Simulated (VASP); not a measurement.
# MgV2O4 (Fd-3m) in VASP: single point with PBEsol+U

Aim: the single point of MgV2O4 with PBEsol+U.

Program: VASP 6.6.1. These are calculated values, not measurements. Logs are shortened: lines on timing, memory, paths and dates and some standing lists are left out, and cuts for length are marked.

### Step 1. The cell of the first run

The structure is cubic, space group Fd-3m (No. 227). Conventional cell: a = 8.420 Å, b = 8.420 Å, c = 8.420 Å, α = 90.00°, β = 90.00°, γ = 90.00°. V (site symmetry -3m) has 6 O at 2.02 Å within 2.7 Å. Mg (site symmetry -43m) has 4 O at 1.97 Å within 2.6 Å. Within 2.6 Å of O (site symmetry 3m) lie 1 Mg at 1.97 Å and 3 V at 2.02 Å.

### Step 2. Single point, PBEsol+U, collinear spin, ferromagnetic start

The input, INCAR:

```
PREC = Accurate ; ENCUT = 520
EDIFF = 1E-7 ; ISMEAR = -1
SIGMA = 0.02 ; LREAL = F
LASPH = T ; NELM = 150
ALGO = Normal ; ISIF = 2
LWAVE = F ; LCHARG = F
ISPIN = 2 ; MAGMOM = 2 2 2 2 0 0 0 0 0 0 0 0 0 0
LORBIT = 11 ; LMAXMIX = 4
LDAU = T ; LDAUTYPE = 2
LDAUL = 2 -1 -1 ; LDAUU = 3.25 0 0
LDAUJ = 0 0 0 ; LDAUPRINT = 1
GGA = PS ; NBANDS = 69
```

The input, KPOINTS:

```
Automatic mesh
0
Gamma
  4 4 4
```

The input, POSCAR:

```
MgV2O4
1.0
    0.0000000000      4.2100000000      4.2100000000
    4.2100000000      0.0000000000      4.2100000000
    4.2100000000      4.2100000000      0.0000000000
V Mg O
4 2 8
Direct
    0.1250000000      0.6250000000      0.1250000000
    0.1250000000      0.1250000000      0.6250000000
    0.6250000000      0.1250000000      0.1250000000
    0.1250000000      0.1250000000      0.1250000000
    0.7500000000      0.7500000000      0.7500000000
    0.5000000000      0.5000000000      0.5000000000
    0.3649672465      0.3649672465      0.9050982606
    0.8850327535      0.3449017394      0.8850327535
    0.3649672465      0.3649672465      0.3649672465
    0.3449017394      0.8850327535      0.8850327535
    0.3649672465      0.9050982606      0.3649672465
    0.8850327535      0.8850327535      0.3449017394
    0.9050982606      0.3649672465      0.3649672465
    0.8850327535      0.8850327535      0.8850327535
```

Potentials or basis: VASP PAW PBE potentials, release 64 (V_sv, Mg, O).

Started as:

```sh
cat potpaw_PBE.64/V_sv/POTCAR potpaw_PBE.64/Mg/POTCAR potpaw_PBE.64/O/POTCAR > POTCAR
mpirun -np 1 vasp_std > vasp.out
```

OUTCAR:

```text
PREC = Accurate
   ENCUT = 520
   EDIFF = 1E-7
   ISMEAR = -1
   LREAL = F
   LASPH = T
   NELM = 150
   ISIF = 2
   ISPIN = 2
   LORBIT = 11
   GGA = PS

 ion  position               nearest neighbor table
   1  0.125  0.625  0.125-   7 2.02  10 2.02  12 2.02  13 2.02   9 2.02  14 2.02
   2  0.125  0.125  0.625-   8 2.02  10 2.02  11 2.02  13 2.02   9 2.02  14 2.02
   3  0.625  0.125  0.125-   7 2.02   8 2.02  11 2.02  12 2.02   9 2.02  14 2.02
   4  0.125  0.125  0.125-   7 2.02   8 2.02  10 2.02  11 2.02  12 2.02  13 2.02
   5  0.750  0.750  0.750-  14 1.97  10 1.97  12 1.97   8 1.97   6 3.65   6 3.65   6 3.65   6 3.65

   6  0.500  0.500  0.500-   9 1.97   7 1.97  11 1.97  13 1.97   5 3.65   5 3.65   5 3.65   5 3.65

   7  0.365  0.365  0.905-   6 1.97   3 2.02   1 2.02   4 2.02
   8  0.885  0.345  0.885-   5 1.97   3 2.02   2 2.02   4 2.02
   9  0.365  0.365  0.365-   6 1.97   2 2.02   3 2.02   1 2.02
  10  0.345  0.885  0.885-   5 1.97   2 2.02   1 2.02   4 2.02
  11  0.365  0.905  0.365-   6 1.97   3 2.02   2 2.02   4 2.02
  12  0.885  0.885  0.345-   5 1.97   3 2.02   1 2.02   4 2.02
  13  0.905  0.365  0.365-   6 1.97   2 2.02   1 2.02   4 2.02
  14  0.885  0.885  0.885-   5 1.97   2 2.02   3 2.02   1 2.02

  LATTYP: Found a face centered cubic cell.
 ALAT       =     8.4200000000

  Lattice vectors:

 A1 = (   0.0000000000,   4.2100000000,   4.2100000000)
 A2 = (   4.2100000000,   0.0000000000,   4.2100000000)
 A3 = (   4.2100000000,   4.2100000000,   0.0000000000)

Analysis of symmetry for initial positions (statically):
=====================================================================
 Subroutine PRICEL returns:
 Original cell was already a primitive cell.

 Routine SETGRP: Setting up the symmetry group for a
 face centered cubic supercell.

 Subroutine GETGRP returns: Found 48 space group operations
 (whereof 24 operations were pure point group operations)
 out of a pool of 48 trial point group operations.

The static configuration has the point symmetry T_d .
 The point group associated with its full space group is O_h .

Analysis of symmetry for dynamics (positions and initial velocities):
=====================================================================
 Subroutine PRICEL returns:
 Original cell was already a primitive cell.

 Routine SETGRP: Setting up the symmetry group for a
 face centered cubic supercell.

 Subroutine GETGRP returns: Found 48 space group operations
 (whereof 24 operations were pure point group operations)
 out of a pool of 48 trial point group operations.

[... 853 lines left out ...]
 spin component 2

 k-point     1 :       0.0000    0.0000    0.0000
  band No.  band energies     occupation
      1     -57.2681      1.00000
      2     -57.2278      1.00000
      3     -57.2278      1.00000
      4     -57.2278      1.00000
      5     -31.4186      1.00000
      6     -31.4186      1.00000
[... 525 lines left out ...]
     63      10.3882      0.00000
     64      10.3882      0.00000
 [bands above 64 left out]

------------------------ aborting loop because EDIFF is reached ----------------------------------------

  FORCE on cell =-STRESS in cart. coord.  units (eV):
  Direction    XX          YY          ZZ          XY          YZ          ZX
  --------------------------------------------------------------------------------------
  -------------------------------------------------------------------------------------
  Total        1.3742160      1.3742160      1.3742160     -0.0000000     -0.0000000     -0.0000000
  in kB       14.7533039     14.7533039     14.7533039     -0.0000000     -0.0000000     -0.0000000
  external PRESSURE =      14.7533039 kB  Pullay stress =       0.0000000 kB

 VOLUME and BASIS-vectors are now :
 -----------------------------------------------------------------------------
  energy-cutoff  :      520.00
  volume of cell :      149.24
      direct lattice vectors                 reciprocal lattice vectors
     0.000000000  4.210000000  4.210000000    -0.118764846  0.118764846  0.118764846
     4.210000000  0.000000000  4.210000000     0.118764846 -0.118764846  0.118764846
     4.210000000  4.210000000  0.000000000     0.118764846  0.118764846 -0.118764846

 POSITION                                       TOTAL-FORCE (eV/Angst)
 -----------------------------------------------------------------------------------
      3.15750      1.05250      3.15750         0.000000      0.000000     -0.000000
      3.15750      3.15750      1.05250         0.000000      0.000000     -0.000000
      1.05250      3.15750      3.15750         0.000000      0.000000     -0.000000
      1.05250      1.05250      1.05250         0.000000      0.000000     -0.000000
      6.31500      6.31500      6.31500         0.000000      0.000000     -0.000000
      4.21000      4.21000      4.21000         0.000000      0.000000     -0.000000
      5.34698      5.34698      3.07302        -0.134515     -0.134515      0.134515
      5.17802      7.45198      5.17802         0.134515     -0.134515      0.134515
      3.07302      3.07302      3.07302         0.134515      0.134515      0.134515
      7.45198      5.17802      5.17802        -0.134515      0.134515      0.134515
      5.34698      3.07302      5.34698        -0.134515      0.134515     -0.134515
      5.17802      5.17802      7.45198         0.134515      0.134515     -0.134515
      3.07302      5.34698      5.34698         0.134515     -0.134515     -0.134515
      7.45198      7.45198      7.45198        -0.134515     -0.134515     -0.134515
 -----------------------------------------------------------------------------------
    total drift:                                0.000000      0.000000      0.000000

  FREE ENERGIE OF THE ION-ELECTRON SYSTEM (eV)
  ---------------------------------------------------
  free  energy   TOTEN  =      -108.1603545089 eV

  energy  without entropy=     -108.1538462128  energy(sigma->0) =     -108.15710036

 total charge

# of ion       s       p       d       tot
------------------------------------------
    1        2.240   6.257   2.928  11.425
    2        2.240   6.257   2.928  11.425
    3        2.240   6.257   2.928  11.425
    4        2.240   6.257   2.928  11.425
    5        0.161   0.181   0.076   0.417
    6        0.161   0.181   0.076   0.417
    7        1.549   3.516   0.000   5.065
    8        1.549   3.516   0.000   5.065
    9        1.549   3.516   0.000   5.065
   10        1.549   3.516   0.000   5.065
   11        1.549   3.516   0.000   5.065
   12        1.549   3.516   0.000   5.065
   13        1.549   3.516   0.000   5.065
   14        1.549   3.516   0.000   5.065
--------------------------------------------------
tot         21.672  53.518  11.863  87.053

 magnetization (x)

# of ion       s       p       d       tot
------------------------------------------
    1        0.019   0.015   1.863   1.897
    2        0.019   0.015   1.863   1.897
    3        0.019   0.015   1.863   1.897
    4        0.019   0.015   1.863   1.897
    5        0.005   0.004   0.001   0.010
    6        0.005   0.004   0.001   0.010
    7       -0.002  -0.019   0.000  -0.022
    8       -0.002  -0.019   0.000  -0.022
    9       -0.002  -0.019   0.000  -0.022
   10       -0.002  -0.019   0.000  -0.022
   11       -0.002  -0.019   0.000  -0.022
   12       -0.002  -0.019   0.000  -0.022
   13       -0.002  -0.019   0.000  -0.022
   14       -0.002  -0.019   0.000  -0.022
--------------------------------------------------
tot          0.066  -0.086   7.455   7.435
```

Wall time 4.1 min (1 thread of Intel Xeon Platinum 8259CL at 2.50GHz (Skylake/Cascade Lake), shared host); peak memory 0.47 GiB.

What came out:

```
Free energy                                           : -108.1604 eV
Pressure                                              : 1.5 GPa
Largest force                                         : 0.233 eV/Å
Band gap on the k mesh                                : zero (filled and empty bands overlap)
Net moment                                            : 8.00 μB per cell
Site moments                                          : V +1.90; Mg +0.01; O -0.02 μB
Valence electrons inside the program's atomic spheres : V 11.43; Mg 0.42; O 5.07
```

Forces in eV/Å, atoms in the order of the input:
```
V    0.000  0.000  0.000
V    0.000  0.000  0.000
V    0.000  0.000  0.000
V    0.000  0.000  0.000
Mg   0.000  0.000  0.000
Mg   0.000  0.000  0.000
O   -0.135 -0.135  0.135
O    0.135 -0.135  0.135
O    0.135  0.135  0.135
O   -0.135  0.135  0.135
O   -0.135  0.135 -0.135
O    0.135  0.135 -0.135
O    0.135 -0.135 -0.135
O   -0.135 -0.135 -0.135
```

Eigenvalues of the final occupation matrices:
| site | spin | trace | eigenvalues |
| --- | --- | --- | --- |
| site 1 d | 1 | 2.41 | 0.23 0.23 0.52 0.52 0.91 |
| site 1 d | 2 | 0.54 | 0.05 0.05 0.05 0.20 0.20 |
| site 2 d | 1 | 2.41 | 0.23 0.23 0.52 0.52 0.91 |
| site 2 d | 2 | 0.54 | 0.05 0.05 0.05 0.20 0.20 |
| site 3 d | 1 | 2.41 | 0.23 0.23 0.52 0.52 0.91 |
| site 3 d | 2 | 0.54 | 0.05 0.05 0.05 0.20 0.20 |
| site 4 d | 1 | 2.41 | 0.23 0.23 0.52 0.52 0.91 |
| site 4 d | 2 | 0.54 | 0.05 0.05 0.05 0.20 0.20 |

Caveat: the PAW data sets were made with another functional, which shifts forces and pressure a little. The state reached can hang on the start; a lower one may exist.
